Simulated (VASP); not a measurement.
# Ca3GeN (Pm-3m) in VASP: further runs

The runs below take Ca3GeN through single point, with r2SCAN.

All numbers are computed with VASP 6.6.1; they aren't measurements. Logs are shortened: lines on timing, memory, paths and dates and some standing lists are left out, and cuts for length are marked.

### Step 1. The cell of the first run

Symmetry: Pm-3m, No. 221, cubic system. Conventional cell: a = 4.694 Å, b = 4.694 Å, c = 4.694 Å, α = 90.00°, β = 90.00°, γ = 90.00°. Ca (site symmetry 4/mmm) has 2 N at 2.35 Å within 3.1 Å. Within 4.4 Å of Ge (site symmetry m-3m) lie 12 Ca at 3.32 Å and 8 N at 4.07 Å. Within 3.1 Å of N (site symmetry m-3m) lie 6 Ca at 2.35 Å.

### Step 2. Single point, r2SCAN (20.69 Å³/atom)

The input, POSCAR:

```
Ca3GeN
1.0
    4.6943198604      0.0000000000      0.0000000000
    0.0000000000      4.6943198604      0.0000000000
    0.0000000000      0.0000000000      4.6943198604
Ca Ge N
3 1 1
Direct
    0.0000000000      0.5000000000      0.5000000000
    0.5000000000      0.0000000000      0.5000000000
    0.5000000000      0.5000000000      0.0000000000
    0.0000000000      0.0000000000      0.0000000000
    0.5000000000      0.5000000000      0.5000000000
```

The input, INCAR.step1:

```
SYSTEM = Ca3GeN
PREC     = Accurate       ! precision mode
ENCUT    = 520            ! plane-wave cutoff, eV
ISMEAR   = 0              ! smearing method
SIGMA    = 0.1            ! smearing width, eV
LREAL    = .False.        ! projectors in reciprocal space
LASPH    = .True.         ! aspherical terms in the spheres
NELM     = 60             ! most SCF steps
NBANDS   = 32             ! bands
GGA      = PE             ! functional
ALGO     = Normal         ! electronic algorithm
EDIFF    = 1E-4           ! SCF threshold, eV
LWAVE    = .True.         ! write WAVECAR
LCHARG   = .False.        ! write CHGCAR
```

The input, INCAR.step2:

```
SYSTEM = Ca3GeN
PREC     = Accurate       ! precision mode
ENCUT    = 520            ! plane-wave cutoff, eV
EDIFF    = 1E-6           ! SCF threshold, eV
ISMEAR   = 0              ! smearing method
SIGMA    = 0.1            ! smearing width, eV
LREAL    = .False.        ! projectors in reciprocal space
LASPH    = .True.         ! aspherical terms in the spheres
NELM     = 60             ! most SCF steps
ALGO     = Normal         ! electronic algorithm
ISIF     = 2              ! what is computed and relaxed
LWAVE    = .False.        ! write WAVECAR
LCHARG   = .True.         ! write CHGCAR
METAGGA  = R2SCAN         ! meta-GGA
LMIXTAU  = .True.       
LELF     = .True.         ! ELF
LVHAR    = .True.       
NBANDS   = 32             ! bands
ISTART   = 1
```

The input, KPOINTS:

```
regular mesh
0
Gamma
  8 8 8
  0 0 0
```

Potentials or basis: VASP PAW PBE potentials, release 64 (Ca_sv, Ge_d, N).

On the command line:

```console
> cat potpaw_PBE.64/Ca_sv/POTCAR potpaw_PBE.64/Ge_d/POTCAR potpaw_PBE.64/N/POTCAR > POTCAR
> cp INCAR.step1 INCAR
> mpirun -np 1 vasp_std > vasp.out
> cp INCAR.step2 INCAR
> mpirun -np 1 vasp_std > vasp.out
```

OUTCAR:

```text
SYSTEM = Ca3GeN
   PREC = Accurate
   ENCUT = 520
   EDIFF = 1E-6
   ISMEAR = 0
   LREAL = .False.
   LASPH = .True.
   NELM = 60
   ISIF = 2
   METAGGA = R2SCAN
   ISTART = 1

 ion  position               nearest neighbor table
   1  0.000  0.500  0.500-   5 2.35   5 2.35
   2  0.500  0.000  0.500-   5 2.35   5 2.35
   3  0.500  0.500  0.000-   5 2.35   5 2.35
   4  0.000  0.000  0.000-
   5  0.500  0.500  0.500-   1 2.35   2 2.35   3 2.35   3 2.35   2 2.35   1 2.35

  LATTYP: Found a simple cubic cell.
 ALAT       =     4.6943198604

  Lattice vectors:

 A1 = (   4.6943198604,   0.0000000000,   0.0000000000)
 A2 = (   0.0000000000,   4.6943198604,   0.0000000000)
 A3 = (   0.0000000000,   0.0000000000,   4.6943198604)

Analysis of symmetry for initial positions (statically):
=====================================================================
 Subroutine PRICEL returns:
 Original cell was already a primitive cell.

 Routine SETGRP: Setting up the symmetry group for a
 simple cubic supercell.

 Subroutine GETGRP returns: Found 48 space group operations
 (whereof 48 operations were pure point group operations)
 out of a pool of 48 trial point group operations.

The static configuration has the point symmetry O_h .

Analysis of symmetry for dynamics (positions and initial velocities):
=====================================================================
 Subroutine PRICEL returns:
 Original cell was already a primitive cell.

 Routine SETGRP: Setting up the symmetry group for a
 simple cubic supercell.

 Subroutine GETGRP returns: Found 48 space group operations
 (whereof 48 operations were pure point group operations)
 out of a pool of 48 trial point group operations.

The dynamic configuration has the point symmetry O_h .

 Subroutine INISYM returns: Found 48 space group operations
 (whereof 48 operations are pure point group operations),
 and found     1 'primitive' translations

----------------------------------------------------------------------------------------

                                     Primitive cell

  volume of cell :     103.4470

  direct lattice vectors                    reciprocal lattice vectors
     4.694319860  0.000000000  0.000000000     0.213023405  0.000000000  0.000000000
     0.000000000  4.694319860  0.000000000     0.000000000  0.213023405  0.000000000
     0.000000000  0.000000000  4.694319860     0.000000000  0.000000000  0.213023405

  length of vectors
     4.694319860  4.694319860  4.694319860     0.213023405  0.213023405  0.213023405

  position of ions in fractional coordinates (direct lattice)
     0.000000000  0.500000000  0.500000000
     0.500000000  0.000000000  0.500000000
     0.500000000  0.500000000  0.000000000
     0.000000000  0.000000000  0.000000000
     0.500000000  0.500000000  0.500000000

  ion indices of the primitive-cell ions
   primitive index   ion index
                 1           1
                 2           2
                 3           3
                 4           4
                 5           5

----------------------------------------------------------------------------------------

 KPOINTS: regular mesh

Automatic generation of k-mesh.
 Grid dimensions read from file:
 generate k-points for:    8    8    8

 Generating k-lattice:

  Cartesian coordinates                     Fractional coordinates (reciprocal lattice)
     0.026627926  0.000000000  0.000000000     0.125000000  0.000000000  0.000000000
     0.000000000  0.026627926  0.000000000     0.000000000  0.125000000  0.000000000
     0.000000000  0.000000000  0.026627926     0.000000000  0.000000000  0.125000000

  Length of vectors
     0.026627926  0.026627926  0.026627926

  Shift w.r.t. Gamma in fractional coordinates (k-lattice)
     0.000000000  0.000000000  0.000000000

 Subroutine IBZKPT returns following result:
 ===========================================

 Found     35 irreducible k-points:

 Following reciprocal coordinates:
            Coordinates               Weight
  0.000000  0.000000  0.000000      1.000000
  0.125000  0.000000  0.000000      6.000000
  0.250000  0.000000  0.000000      6.000000
  0.375000  0.000000  0.000000      6.000000
  0.500000  0.000000  0.000000      3.000000
  0.125000  0.125000  0.000000     12.000000
[... 16 lines left out ...]
  0.375000  0.375000  0.125000     24.000000
  0.500000  0.375000  0.125000     24.000000
 [... further k-points ...]
   k-points           NKPTS =     35   k-points in BZ     NKDIM =     35   number of bands    NBANDS=     32
   number of dos      NEDOS =    301   number of ions     NIONS =      5
   total plane-waves  NPLWV =  46656
   dimension x,y,z NGX =    36 NGY =   36 NGZ =   36
   dimension x,y,z NGXF=    72 NGYF=   72 NGZF=   72
   ions per type =               3   1   1
   NGX,Y,Z   is equivalent  to a cutoff of  12.75, 12.75, 12.75 a.u.
   NGXF,Y,Z  is equivalent  to a cutoff of  25.50, 25.50, 25.50 a.u.
 SYSTEM =  Ca3GeN
   PREC   = accura    normal or accurate (medium, high low for compatibility)
   ISTART =      1    job   : 0-new  1-cont  2-samecut
   ICHARG =      0    charge: 1-file 2-atom 10-const
   ISPIN  =      1    spin polarized calculation?
   LNONCOLLINEAR =      F non collinear calculations
   LSORBIT =      F    spin-orbit coupling
   LASPH  =      T    aspherical Exc in radial PAW
   ENCUT  =  520.0 eV  38.22 Ry    6.18 a.u.   8.73  8.73  8.73*2*pi/ulx,y,z
   NELM   =     60;   NELMIN=  2; NELMDL=  0     # of ELM steps
   EDIFF  = 0.1E-05   stopping-criterion for ELM
   LREAL  =      F    real-space projection
   EDIFFG = 0.1E-04   stopping-criterion for IOM
   NSW    =      0    number of steps for IOM
   IBRION =     -1    ionic relax: 0-MD 1-quasi-New 2-CG
   NFREE  =      0    steps in history (QN), initial steepest desc. (CG)
   ISIF   =      2    stress and relaxation
   ISYM   =      2    0-nonsym 1-usesym 2-fastsym
   POTIM  = 0.5000    time-step for ionic-motion
   TEBEG  =    0.0;   TEEND  =   0.0 temperature during run
   PSTRESS=    0.0 pullay stress
   NELECT =      49.0000    total number of electrons
   NUPDOWN=      -1.0000    fix difference up-down
   EMIN   =  10.00;   EMAX   =-10.00  energy-range for DOS
   EFERMI =   0.00;   METHOD = LEGACY
   ISMEAR =     0;   SIGMA  =   0.10  broadening in eV -4-tet -1-fermi 0-gaus
   EFERMI_NEDOS =   21; number of points for ismear=-14 and -15
   IALGO  =     38    algorithm
   IMIX   =      4    mixing-type and parameters
     AMIX     =   0.40;   BMIX     =  1.00
     AMIX_MAG =   1.60;   BMIX_MAG =  1.00
  volume/ion in A,a.u.               =      20.69       139.62
  Fermi-wavevector in a.u.,A,eV,Ry     =   1.276147  2.411569 22.157798  1.628552
  Thomas-Fermi vector in A             =   2.408820
   LORBIT       =      0    0 simple, 1 ext, 2 COOP (PROOUT), +10 PAW based schemes
   METAGGA = R2SCAN    functional components
   LHFCALC =     F    Hartree Fock is set to
   AEXX    =    0.0000 exact exchange contribution
   IVDW    =     0    specifies the selected vdW correction
   LEPSILON=     F    determine dielectric tensor
   LRPA    =     F    only Hartree local field effects (RPA)
 non-spin polarized calculation
 Gauss-broadening in eV      SIGMA  =   0.10
  energy-cutoff  :      520.00
  volume of cell :      103.45
 maximum number of plane-waves:      2809
 NGX is ok and might be reduce to    36
   NGX = 17   NGY = 17   NGZ = 17

 number of electron      49.0000036 magnetization

 Free energy of the ion-electron system (eV)
  ---------------------------------------------------
  ext. energy  EPLUGINS =         0.00000000
  ---------------------------------------------------
  free energy    TOTEN  =       -48.32256229 eV

  energy without entropy =      -48.30411014  energy(sigma->0) =      -48.31333621

 E-fermi :   3.3497     XC(G=0): -10.4195

 val. band max:        3.3483718681   @ k =   0.3750   0.2500   0.0000
 cond. band min:       3.3572733916   @ k =   0.5000   0.1250   0.0000
 fundamental gap:      0.0089015235
 Fermi energy:         3.3496686974

 k-point     1 :       0.0000    0.0000    0.0000
  band No.  band energies     occupation
      1     -37.8934      2.00000
      2     -37.7741      2.00000
      3     -37.7741      2.00000
      4     -20.2405      2.00000
      5     -20.2405      2.00000
      6     -20.2405      2.00000
[... 24 lines left out ...]
     31       6.8976      0.00000
     32       9.0173      0.00000

 k-point     2 :       0.1250    0.0000    0.0000
  band No.  band energies     occupation
      1     -37.8893      2.00000
      2     -37.7781      2.00000
      3     -37.7741      2.00000
      4     -20.2409      2.00000
      5     -20.2409      2.00000
      6     -20.2405      2.00000
[... 24 lines left out ...]
     31       7.4275      0.00000
     32       8.8774      0.00000

 k-point     3 :       0.2500    0.0000    0.0000
  band No.  band energies     occupation
      1     -37.8780      2.00000
      2     -37.7890      2.00000
      3     -37.7739      2.00000
      4     -20.2417      2.00000
      5     -20.2417      2.00000
      6     -20.2405      2.00000
[... 24 lines left out ...]
     31       8.2519      0.00000
     32       8.5232      0.00000

 k-point     4 :       0.3750    0.0000    0.0000
  band No.  band energies     occupation
      1     -37.8628      2.00000
      2     -37.8039      2.00000
      3     -37.7738      2.00000
      4     -20.2426      2.00000
      5     -20.2426      2.00000
      6     -20.2405      2.00000
[... 24 lines left out ...]
     31       8.1194      0.00000
     32       8.2405      0.00000

 k-point     5 :       0.5000    0.0000    0.0000
  band No.  band energies     occupation
      1     -37.8535      2.00000
      2     -37.8132      2.00000
      3     -37.7737      2.00000
      4     -20.2429      2.00000
      5     -20.2429      2.00000
      6     -20.2405      2.00000
[... 584 lines left out ...]
     31       8.3720      0.00000
     32       9.0004      0.00000

 k-point    22 :       0.5000    0.2500    0.1250
  band No.  band energies     occupation
      1     -37.8392      2.00000
      2     -37.8128      2.00000
      3     -37.7871      2.00000
      4     -20.2425      2.00000
      5     -20.2419      2.00000
      6     -20.2417      2.00000
[... 24 lines left out ...]
     31       8.2494      0.00000
     32       9.1021      0.00000

 k-point    23 :       0.3750    0.3750    0.1250
  band No.  band energies     occupation
      1     -37.8360      2.00000
      2     -37.8070      2.00000
      3     -37.7958      2.00000
      4     -20.2423      2.00000
      5     -20.2422      2.00000
      6     -20.2414      2.00000
[... 24 lines left out ...]
     31       8.5151      0.00000
     32       8.9707      0.00000

 k-point    24 :       0.5000    0.3750    0.1250
  band No.  band energies     occupation
      1     -37.8271      2.00000
      2     -37.8126      2.00000
      3     -37.7989      2.00000
      4     -20.2425      2.00000
      5     -20.2422      2.00000
      6     -20.2412      2.00000
[... 24 lines left out ...]
     31       8.5459      0.00000
     32       8.8700      0.00000

 [... further k-points ...]
[... 5 lines left out ...]
  --------------------------------------------------------------------------------------
  -------------------------------------------------------------------------------------
  Total        3.0571757      3.0571757      3.0571757     -0.0000000     -0.0000000      0.0000000
  in kB       47.3492332     47.3492332     47.3492332     -0.0000000     -0.0000000      0.0000000
  external PRESSURE =      47.3492332 kB  Pullay stress =       0.0000000 kB

 VOLUME and BASIS-vectors are now :
 -----------------------------------------------------------------------------
  energy-cutoff  :      520.00
  volume of cell :      103.45
      direct lattice vectors                 reciprocal lattice vectors
     4.694319860  0.000000000  0.000000000     0.213023405  0.000000000  0.000000000
     0.000000000  4.694319860  0.000000000     0.000000000  0.213023405  0.000000000
     0.000000000  0.000000000  4.694319860     0.000000000  0.000000000  0.213023405

 POSITION                                       TOTAL-FORCE (eV/Angst)
 -----------------------------------------------------------------------------------
      0.00000      2.34716      2.34716         0.000000      0.000000      0.000000
      2.34716      0.00000      2.34716         0.000000      0.000000      0.000000
      2.34716      2.34716      0.00000         0.000000      0.000000      0.000000
      0.00000      0.00000      0.00000         0.000000      0.000000      0.000000
      2.34716      2.34716      2.34716         0.000000      0.000000      0.000000
 -----------------------------------------------------------------------------------
    total drift:                                0.000000      0.000000      0.000000

  FREE ENERGIE OF THE ION-ELECTRON SYSTEM (eV)
  ---------------------------------------------------
  free  energy   TOTEN  =       -48.3225622865 eV

  energy  without entropy=      -48.3041101376  energy(sigma->0) =      -48.31333621
```

Wall time 3.8 min (1 thread of AMD EPYC 9R45 (Zen 5), shared host); peak memory 0.26 GiB.

What came out:

```yaml
Free_energy: -48.3226 eV
Pressure: 4.7 GPa
Band_gap_on_the_k_mesh: zero (an odd number of electrons rules out a gap without spin polarisation)
```

Levels at points of the mesh, in eV from the Fermi level:
| k point | band 23 | band 24 | band 25 | band 26 | band 27 | band 28 |
| --- | --- | --- | --- | --- | --- | --- |
| (0.00, 0.00, 0.00) | 1.17 | 1.17 | 1.17 | 1.48 | 1.48 | 2.58 |
| (0.50, 0.00, 0.00) | -0.70 | 0.04 | 0.04 | 2.64 | 3.20 | 4.02 |
| (0.50, 0.50, 0.00) | -0.84 | -0.84 | -0.16 | 3.83 | 4.07 | 4.07 |
| (0.50, 0.50, 0.50) | -0.72 | -0.72 | -0.72 | 3.36 | 3.36 | 3.36 |

Caveat: the cell stands under pressure; the PAW data sets were made with another functional, which shifts forces and pressure a little.

### Step 3. Single point, r2SCAN (21.35 Å³/atom)

This run uses another cell than the first one, of 21.35 Å³/atom.

Changes to POSCAR since step 2:

```diff
@@ -2,5 +2,5 @@
 1.0
-    4.6943198604      0.0000000000      0.0000000000
-    0.0000000000      4.6943198604      0.0000000000
-    0.0000000000      0.0000000000      4.6943198604
+    4.7437373852      0.0000000000      0.0000000000
+    0.0000000000      4.7437373852      0.0000000000
+    0.0000000000      0.0000000000      4.7437373852
 Ca Ge N
```

The input, INCAR.step1:

```
SYSTEM = Ca3GeN
  PREC = Accurate
  ENCUT = 520
  ISMEAR = 0
  SIGMA = 0.1
  LREAL = .False.
  LASPH = .True.
  NELM = 60
  NBANDS = 32
  GGA = PE
  ALGO = Normal
  EDIFF = 1E-4
  LWAVE = .True.
  LCHARG = .False.
```

The input, INCAR.step2:

```
SYSTEM = Ca3GeN
  PREC = Accurate
  ENCUT = 520
  EDIFF = 1E-6
  ISMEAR = 0
  SIGMA = 0.1
  LREAL = .False.
  LASPH = .True.
  NELM = 60
  ALGO = Normal
  ISIF = 2
  LWAVE = .False.
  LCHARG = .True.
  METAGGA = R2SCAN
  LMIXTAU = .True.
  LELF = .True.
  LVHAR = .True.
  NBANDS = 32
  ISTART = 1
```

The input, KPOINTS:

```
Automatic mesh
0
Gamma
  8 8 8
  0 0 0
```

Potentials or basis: VASP PAW PBE potentials, release 64 (Ca_sv, Ge_d, N).

On the command line:

```console
> cat potpaw_PBE.64/Ca_sv/POTCAR potpaw_PBE.64/Ge_d/POTCAR potpaw_PBE.64/N/POTCAR > POTCAR
> cp INCAR.step1 INCAR
> mpirun -np 1 vasp_std > vasp.out
> cp INCAR.step2 INCAR
> mpirun -np 1 vasp_std > vasp.out
```

Run time: 4.1 min. Hardware: 1 thread of AMD EPYC 9R45 (Zen 5), shared host; peak memory 0.26 GiB.

The run converged. Its results:

```
Free energy            : -48.3977 eV
Pressure               : 2.4 GPa
Band gap on the k mesh : zero (an odd number of electrons rules out a gap without spin polarisation)
```

Levels at points of the mesh, in eV from the Fermi level:
| k point | band 23 | band 24 | band 25 | band 26 | band 27 | band 28 |
| --- | --- | --- | --- | --- | --- | --- |
| (0.00, 0.00, 0.00) | 1.12 | 1.12 | 1.12 | 1.48 | 1.48 | 2.57 |
| (0.50, 0.00, 0.00) | -0.73 | 0.04 | 0.04 | 2.60 | 3.18 | 3.85 |
| (0.50, 0.50, 0.00) | -0.81 | -0.81 | -0.14 | 3.70 | 3.99 | 3.99 |
| (0.50, 0.50, 0.50) | -0.74 | -0.74 | -0.74 | 3.29 | 3.29 | 3.29 |

Caveat: the PAW data sets were made with another functional, which shifts forces and pressure a little.

(Continued in part 2 of 2.)

The gap in the log of VASP goes by the Fermi energy; the results here count the filled bands.